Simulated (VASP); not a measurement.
# AlGa (Cmmm) in VASP: notebook

Runs on AlGa. Level: PBE. Tasks: single point, relaxation of cell and atoms.

Everything below comes from runs of VASP 6.6.1. Logs are shortened: lines on timing, memory, paths and dates and some standing lists are left out, and cuts for length are marked.

## Step 1: The cell of the first run

It takes space group Cmmm (No. 65, orthorhombic). Conventional cell: a = 4.064 Å, b = 4.493 Å, c = 3.825 Å, α = 90.00°, β = 90.00°, γ = 90.00°. Within 3.7 Å of Al (site symmetry mmm) lie 8 Ga at 2.79 to 2.95 Å and 4 Al at 3.03 Å. Within 3.7 Å of Ga (site symmetry mmm) lie 8 Al at 2.79 to 2.95 Å and 4 Ga at 3.03 Å.

## Step 2: Single point, PBE

Input file INCAR:

```
SYSTEM = AlGa
  PREC = Accurate
  ENCUT = 520
  EDIFF = 1E-6
  ISMEAR = 0
  SIGMA = 0.1
  LREAL = .FALSE.
  LASPH = .TRUE.
  NELM = 100
  ALGO = Normal
  ISIF = 2
  LWAVE = .FALSE.
  LCHARG = .FALSE.
  GGA = PE
  NBANDS = 15
```

Input file KPOINTS:

```
Automatic mesh
0
G
  8 8 6
  0 0 0
```

Input file POSCAR:

```
AlGa
1.0
    2.0318042844     -2.2466634647      0.0000000000
    2.0318042844      2.2466634647      0.0000000000
    0.0000000000      0.0000000000      3.8248490253
Al Ga
1 1
Direct
    0.0000000000      0.0000000000      0.0000000000
    0.5000000000      0.5000000000      0.5000000000
```

Potentials or basis: VASP PAW PBE potentials, release 64 (Al, Ga_d).

Started as:

```console
> cat potpaw_PBE.64/Al/POTCAR potpaw_PBE.64/Ga_d/POTCAR > POTCAR
> mpirun -np 1 vasp_std > vasp.out
```

OUTCAR:

```text
SYSTEM = AlGa
   PREC = Accurate
   ENCUT = 520
   EDIFF = 1E-6
   ISMEAR = 0
   LREAL = .FALSE.
   LASPH = .TRUE.
   NELM = 100
   ISIF = 2
   GGA = PE

 ion  position               nearest neighbor table
   1  0.000  0.000  0.000-   2 2.79   2 2.79   2 2.79   2 2.79   2 2.95   2 2.95   2 2.95   2 2.95

   2  0.500  0.500  0.500-   1 2.79   1 2.79   1 2.79   1 2.79   1 2.95   1 2.95   1 2.95   1 2.95

  LATTYP: Found a base centered orthorhombic cell.
 ALAT       =     4.0636085688
 B/A-ratio  =     1.1057479709
 C/A-ratio  =     0.9412444532

  Lattice vectors:

 A1 = (   2.0318042844,  -2.2466634647,   0.0000000000)
 A2 = (   2.0318042844,   2.2466634647,   0.0000000000)
 A3 = (   0.0000000000,   0.0000000000,   3.8248490253)

Analysis of symmetry for initial positions (statically):
=====================================================================
 Subroutine PRICEL returns:
 Original cell was already a primitive cell.

 Routine SETGRP: Setting up the symmetry group for a
 base centered orthorhombic supercell.

 Subroutine GETGRP returns: Found  8 space group operations
 (whereof  8 operations were pure point group operations)
 out of a pool of  8 trial point group operations.

The static configuration has the point symmetry D_2h.

Analysis of symmetry for dynamics (positions and initial velocities):
=====================================================================
 Subroutine PRICEL returns:
 Original cell was already a primitive cell.

 Routine SETGRP: Setting up the symmetry group for a
 base centered orthorhombic supercell.

 Subroutine GETGRP returns: Found  8 space group operations
 (whereof  8 operations were pure point group operations)
 out of a pool of  8 trial point group operations.

The dynamic configuration has the point symmetry D_2h.

 Subroutine INISYM returns: Found  8 space group operations
 (whereof  8 operations are pure point group operations),
 and found     1 'primitive' translations

----------------------------------------------------------------------------------------

                                     Primitive cell

  volume of cell :      34.9192

  direct lattice vectors                    reciprocal lattice vectors
     2.031804284 -2.246663465  0.000000000     0.246086694 -0.222552246  0.000000000
     2.031804284  2.246663465  0.000000000     0.246086694  0.222552246  0.000000000
     0.000000000  0.000000000  3.824849025     0.000000000  0.000000000  0.261448228

  length of vectors
     3.029145981  3.029145981  3.824849025     0.331795364  0.331795364  0.261448228

  position of ions in fractional coordinates (direct lattice)
     0.000000000  0.000000000  0.000000000
     0.500000000  0.500000000  0.500000000

  ion indices of the primitive-cell ions
   primitive index   ion index
                 1           1
                 2           2

----------------------------------------------------------------------------------------

 KPOINTS: Automatic mesh

Automatic generation of k-mesh.
 Grid dimensions read from file:
 generate k-points for:    8    8    6

 Generating k-lattice:

  Cartesian coordinates                     Fractional coordinates (reciprocal lattice)
     0.030760837 -0.027819031  0.000000000     0.125000000  0.000000000  0.000000000
     0.030760837  0.027819031  0.000000000     0.000000000  0.125000000  0.000000000
     0.000000000  0.000000000  0.043574705     0.000000000  0.000000000  0.166666667

  Length of vectors
     0.041474420  0.041474420  0.043574705

  Shift w.r.t. Gamma in fractional coordinates (k-lattice)
     0.000000000  0.000000000  0.000000000

 Subroutine IBZKPT returns following result:
 ===========================================

 Found     84 irreducible k-points:

 Following reciprocal coordinates:
            Coordinates               Weight
  0.000000  0.000000  0.000000      1.000000
  0.125000 -0.000000  0.000000      4.000000
  0.250000 -0.000000  0.000000      4.000000
  0.375000  0.000000  0.000000      4.000000
  0.500000 -0.000000  0.000000      2.000000
  0.125000  0.125000  0.000000      2.000000
[... 16 lines left out ...]
  0.125000 -0.000000  0.166667      8.000000
  0.250000 -0.000000  0.166667      8.000000
 [... further k-points ...]
   k-points           NKPTS =     84   k-points in BZ     NKDIM =     84   number of bands    NBANDS=     15
   number of dos      NEDOS =    301   number of ions     NIONS =      2
   total plane-waves  NPLWV =  16128
   dimension x,y,z NGX =    24 NGY =   24 NGZ =   28
   dimension x,y,z NGXF=    48 NGYF=   48 NGZF=   56
   ions per type =               1   1
   NGX,Y,Z   is equivalent  to a cutoff of  13.17, 13.17, 12.17 a.u.
   NGXF,Y,Z  is equivalent  to a cutoff of  26.34, 26.34, 24.34 a.u.
 SYSTEM =  AlGa
   PREC   = accura    normal or accurate (medium, high low for compatibility)
   ISTART =      0    job   : 0-new  1-cont  2-samecut
   ICHARG =      2    charge: 1-file 2-atom 10-const
   ISPIN  =      1    spin polarized calculation?
   LNONCOLLINEAR =      F non collinear calculations
   LSORBIT =      F    spin-orbit coupling
   LASPH  =      T    aspherical Exc in radial PAW
   ENCUT  =  520.0 eV  38.22 Ry    6.18 a.u.   5.63  5.63  7.11*2*pi/ulx,y,z
   NELM   =    100;   NELMIN=  2; NELMDL= -5     # of ELM steps
   EDIFF  = 0.1E-05   stopping-criterion for ELM
   LREAL  =      F    real-space projection
   EDIFFG = 0.1E-04   stopping-criterion for IOM
   NSW    =      0    number of steps for IOM
   IBRION =     -1    ionic relax: 0-MD 1-quasi-New 2-CG
   NFREE  =      0    steps in history (QN), initial steepest desc. (CG)
   ISIF   =      2    stress and relaxation
   ISYM   =      2    0-nonsym 1-usesym 2-fastsym
   POTIM  = 0.5000    time-step for ionic-motion
   TEBEG  =    0.0;   TEEND  =   0.0 temperature during run
   PSTRESS=    0.0 pullay stress
   NELECT =      16.0000    total number of electrons
   NUPDOWN=      -1.0000    fix difference up-down
   EMIN   =  10.00;   EMAX   =-10.00  energy-range for DOS
   EFERMI =   0.00;   METHOD = LEGACY
   ISMEAR =     0;   SIGMA  =   0.10  broadening in eV -4-tet -1-fermi 0-gaus
   EFERMI_NEDOS =   21; number of points for ismear=-14 and -15
   IALGO  =     38    algorithm
   IMIX   =      4    mixing-type and parameters
     AMIX     =   0.40;   BMIX     =  1.00
     AMIX_MAG =   1.60;   BMIX_MAG =  1.00
  volume/ion in A,a.u.               =      17.46       117.82
  Fermi-wavevector in a.u.,A,eV,Ry     =   1.262099  2.385021 21.672638  1.592894
  Thomas-Fermi vector in A             =   2.395524
   LORBIT       =      0    0 simple, 1 ext, 2 COOP (PROOUT), +10 PAW based schemes
   GGA     = PE    functional components
   LHFCALC =     F    Hartree Fock is set to
   AEXX    =    0.0000 exact exchange contribution
   IVDW    =     0    specifies the selected vdW correction
   LEPSILON=     F    determine dielectric tensor
   LRPA    =     F    only Hartree local field effects (RPA)
 non-spin polarized calculation
 Gauss-broadening in eV      SIGMA  =   0.10
  energy-cutoff  :      520.00
  volume of cell :       34.92
 maximum number of plane-waves:       970
   NGX = 11   NGY = 11   NGZ = 15

 number of electron      16.0000016 magnetization

 Free energy of the ion-electron system (eV)
  ---------------------------------------------------
  ext. energy  EPLUGINS =         0.00000000
  ---------------------------------------------------
  free energy    TOTEN  =        -6.56855807 eV

  energy without entropy =       -6.56579901  energy(sigma->0) =       -6.56717854

 E-fermi :   6.8391     XC(G=0): -10.7043

 val. band max:        6.7821302502   @ k =  -0.3750   0.3750   0.3333
 cond. band min:       6.9666891338   @ k =   0.1250  -0.0000   0.0000
 fundamental gap:      0.1845588836
 Fermi energy:         6.8391298391

 k-point     1 :       0.0000    0.0000    0.0000
  band No.  band energies     occupation
      1      -8.1196      2.00000
      2      -8.0308      2.00000
      3      -7.9271      2.00000
      4      -7.9129      2.00000
      5      -7.9007      2.00000
      6      -4.3734      2.00000
      7       5.1737      2.00000
      8       6.7786      1.60806
      9      10.5453      0.00000
     10      11.3524      0.00000
     11      12.7264      0.00000
     12      13.9367      0.00000
     13      20.0323      0.00000
     14      20.1701      0.00000
     15      20.2512      0.00000

 k-point     2 :       0.1250   -0.0000    0.0000
  band No.  band energies     occupation
      1      -8.1019      2.00000
      2      -8.0190      2.00000
      3      -7.9376      2.00000
      4      -7.9162      2.00000
      5      -7.9102      2.00000
      6      -4.1143      2.00000
      7       5.4396      2.00000
      8       6.9667      0.07124
      9       8.2313      0.00000
     10      11.1418      0.00000
     11      13.5623      0.00000
     12      16.4946      0.00000
     13      17.3400      0.00000
     14      18.2632      0.00000
     15      19.8475      0.00000

 k-point     3 :       0.2500   -0.0000    0.0000
  band No.  band energies     occupation
      1      -8.0741      2.00000
      2      -7.9780      2.00000
      3      -7.9716      2.00000
      4      -7.9324      2.00000
      5      -7.9149      2.00000
      6      -3.3338      2.00000
      7       4.9443      2.00000
      8       6.2261      2.00000
      9       7.7803      0.00000
     10      11.6846      0.00000
     11      14.1703      0.00000
     12      14.3097      0.00000
     13      15.7806      0.00000
     14      18.0841      0.00000
     15      20.7197      0.00000
[... 343 lines left out ...]
 k-point    23 :       0.1250   -0.0000    0.1667
  band No.  band energies     occupation
      1      -8.1010      2.00000
      2      -8.0101      2.00000
      3      -7.9415      2.00000
      4      -7.9187      2.00000
      5      -7.9099      2.00000
      6      -3.8306      2.00000
      7       3.0506      2.00000
      8       8.4119      0.00000
      9       9.9382      0.00000
     10      11.4180      0.00000
     11      13.7062      0.00000
     12      15.1448      0.00000
     13      16.7461      0.00000
     14      17.8636      0.00000
     15      19.4030      0.00000

 k-point    24 :       0.2500   -0.0000    0.1667
  band No.  band energies     occupation
      1      -8.0727      2.00000
      2      -7.9795      2.00000
      3      -7.9680      2.00000
      4      -7.9318      2.00000
      5      -7.9174      2.00000
      6      -3.0500      2.00000
      7       3.8097      2.00000
      8       5.2653      2.00000
      9      10.6336      0.00000
     10      11.7187      0.00000
     11      12.0993      0.00000
     12      14.8243      0.00000
     13      17.3638      0.00000
     14      18.3677      0.00000
     15      19.5556      0.00000

 [... further k-points ...]
[... 5 lines left out ...]
  --------------------------------------------------------------------------------------
  -------------------------------------------------------------------------------------
  Total        0.0014910     -0.0035810     -0.0595205      0.0000000      0.0000000      0.0000000
  in kB        0.0684121     -0.1643062     -2.7309440      0.0000000      0.0000000      0.0000000
  external PRESSURE =      -0.9422794 kB  Pullay stress =       0.0000000 kB

 VOLUME and BASIS-vectors are now :
 -----------------------------------------------------------------------------
  energy-cutoff  :      520.00
  volume of cell :       34.92
      direct lattice vectors                 reciprocal lattice vectors
     2.031804284 -2.246663465  0.000000000     0.246086694 -0.222552246  0.000000000
     2.031804284  2.246663465  0.000000000     0.246086694  0.222552246  0.000000000
     0.000000000  0.000000000  3.824849025     0.000000000  0.000000000  0.261448228

 POSITION                                       TOTAL-FORCE (eV/Angst)
 -----------------------------------------------------------------------------------
      0.00000      0.00000      0.00000        -0.000000      0.000000      0.000000
      2.03180      0.00000      1.91242         0.000000      0.000000      0.000000
 -----------------------------------------------------------------------------------
    total drift:                                0.000000      0.000000     -0.000000

  FREE ENERGIE OF THE ION-ELECTRON SYSTEM (eV)
  ---------------------------------------------------
  free  energy   TOTEN  =        -6.5685580705 eV

  energy  without entropy=       -6.5657990072  energy(sigma->0) =       -6.56717854
```

It took 12 s on 1 thread of Intel Xeon Platinum 8375C at 2.90GHz (Ice Lake), shared host; peak memory 0.17 GiB.

Results:

* Free energy: -6.5686 eV
* Pressure: -0.1 GPa
* Band gap on the k mesh: zero (band 8 reaches 12.62 eV, above the bottom of band 9 at 3.15 eV)

Levels at points of the mesh, in eV from the Fermi level:
```
           k point  band 5  band 6  band 7  band 8  band 9  band 10  band 11  band 12
(0.00, 0.00, 0.00)  -14.74  -11.21   -1.67   -0.06    3.71     4.51     5.89     7.10
(0.50, 0.00, 0.00)  -14.74   -7.34   -6.69    1.98    3.05     3.62     3.87     6.78
(0.50, 0.50, 0.00)  -14.65   -3.91   -3.79   -2.62   -1.10     4.67     5.85     6.75
(0.00, 0.00, 0.50)  -14.74   -9.00   -8.20    5.78    6.64     6.78     7.16     7.40
(0.50, 0.00, 0.50)  -14.70   -5.36   -4.31   -4.30   -3.69     8.58     8.79    10.43
(0.50, 0.50, 0.50)  -14.65   -2.00   -1.48   -0.87   -0.83    -0.35     0.41     1.22
```

## Step 3: Relaxation of cell and atoms, PBE

This run uses another cell than the first one, of 11.19 Å³/atom, 0.641 times its volume.

Input file INCAR:

```
  PREC = Accurate
  ENCUT = 600
  EDIFF = 1E-6
  ISMEAR = 0
  SIGMA = 0.1
  LREAL = F
  LASPH = T
  NELM = 100
  ALGO = Normal
  ISIF = 3
  LWAVE = F
  LCHARG = F
  GGA = PE
  IBRION = 2
  NSW = 80
  EDIFFG = -0.05
```

Input file KPOINTS:

```
regular mesh
0
Gamma
  8 8 6
```

Input file POSCAR:

```
AlGa
1.0
    1.6358161976     -1.8236239406      0.0000000000
    1.6358161976      1.8236239406      0.0000000000
    0.0000000000      0.0000000000      3.7509746991
Al Ga
1 1
Direct
    0.0000000000      0.0000000000      0.0000000000
    0.5000000000      0.5000000000      0.5000000000
```

Potentials or basis: VASP PAW PBE potentials, release 64 (Al, Ga_d).

Started as:

```console
> cat potpaw_PBE.64/Al/POTCAR potpaw_PBE.64/Ga_d/POTCAR > POTCAR
> mpirun -np 1 vasp_std > vasp.out
```

It took 2.4 min on 1 thread of Intel Xeon Platinum 8375C at 2.90GHz (Ice Lake), shared host; peak memory 0.16 GiB.

The run converged. Its results:

* Free energy: -6.5626 eV
* Relaxed volume: 17.43 Å³/atom
* Relaxed cell: a = 3.026 Å, b = 3.026 Å, c = 3.829 Å, α = 90.00°, β = 90.00°, γ = 96.02°
* Space group after relaxing (to 0.05 Å): Cmmm (No. 65)
* Energy gained by relaxing: 1066.1 meV/atom
* Ionic steps: 18
* Pressure after relaxing: -0.2 GPa
* Band gap on the k mesh: zero (band 8 reaches 12.65 eV, above the bottom of band 9 at 3.17 eV)

Stress tensor (GPa, compression positive):
```
 0.05  0.00  0.00
 0.00 -0.34  0.00
 0.00  0.00 -0.40
```

The path:
| step | energy change (eV) | largest force (eV/Å) | pressure (GPa) | volume (Å³) |
| --- | --- | --- | --- | --- |
| 1 | 0.0000 | 0.0000 | 77.56 | 22.38 |
| 2 | -1.7571 | 0.0000 | -8.38 | 44.87 |
| 3 | -2.0727 | 0.0000 | 0.50 | 34.60 |
| 4 | -2.0741 | 0.0000 | -0.68 | 35.28 |
| 5 | -2.0741 | 0.0000 | 0.02 | 34.98 |
| 6 | -2.0961 | 0.0000 | 0.21 | 34.89 |
| 7 | -2.1224 | 0.0000 | 0.65 | 34.50 |
| 8 | -2.0384 | 0.0000 | 4.70 | 33.25 |
| 9 | -2.1248 | 0.0000 | 1.25 | 34.16 |
| 10 | -2.1265 | 0.0000 | 1.15 | 34.27 |
| 11 | -2.1267 | 0.0000 | 1.15 | 34.30 |
| 12 | -2.1293 | 0.0000 | -0.77 | 35.32 |
| 13 | -2.1298 | 0.0000 | -0.12 | 35.02 |
| 14 | -2.1312 | 0.0000 | -0.20 | 35.04 |
| 15 | -2.1318 | 0.0000 | -0.38 | 35.06 |
| 16 | -2.1319 | 0.0000 | -0.38 | 35.06 |
| 17 | -2.1318 | 0.0000 | 0.37 | 34.66 |
| 18 | -2.1323 | 0.0000 | -0.23 | 34.86 |

Final structure:
```yaml
crystal:
  lattice:
    - [2.02404, -2.24876, 0.00000]
    - [2.02404, 2.24876, 0.00000]
    - [0.00000, 0.00000, 3.82905]
  atoms:
    - { symbol: Al, position: [0.00000, 0.00000, 0.00000] }
    - { symbol: Ga, position: [0.50000, 0.50000, 0.50000] }
```

Levels at points of the mesh, in eV from the Fermi level:
```
           k point  band 5  band 6  band 7  band 8  band 9  band 10  band 11  band 12
(0.00, 0.00, 0.00)  -14.74  -11.23   -1.70   -0.10    3.73     4.57     5.92     7.15
(0.50, 0.00, 0.00)  -14.75   -7.34   -6.69    1.95    3.03     3.59     3.84     6.76
(0.50, 0.50, 0.00)  -14.66   -3.93   -3.82   -2.58   -1.04     4.62     5.81     6.79
(0.00, 0.00, 0.50)  -14.74   -9.02   -8.22    5.79    6.69     6.80     7.18     7.45
(0.50, 0.00, 0.50)  -14.71   -5.36   -4.32   -4.31   -3.69     8.56     8.77    10.40
(0.50, 0.50, 0.50)  -14.66   -2.02   -1.51   -0.90   -0.86    -0.32     0.45     1.28
```

Caveat: the volume moved by over 15 % at a fixed basis, so the end points are rough; the relaxation stopped at a loose force limit of 0.05 eV/Å, so its end isn't a converged minimum.
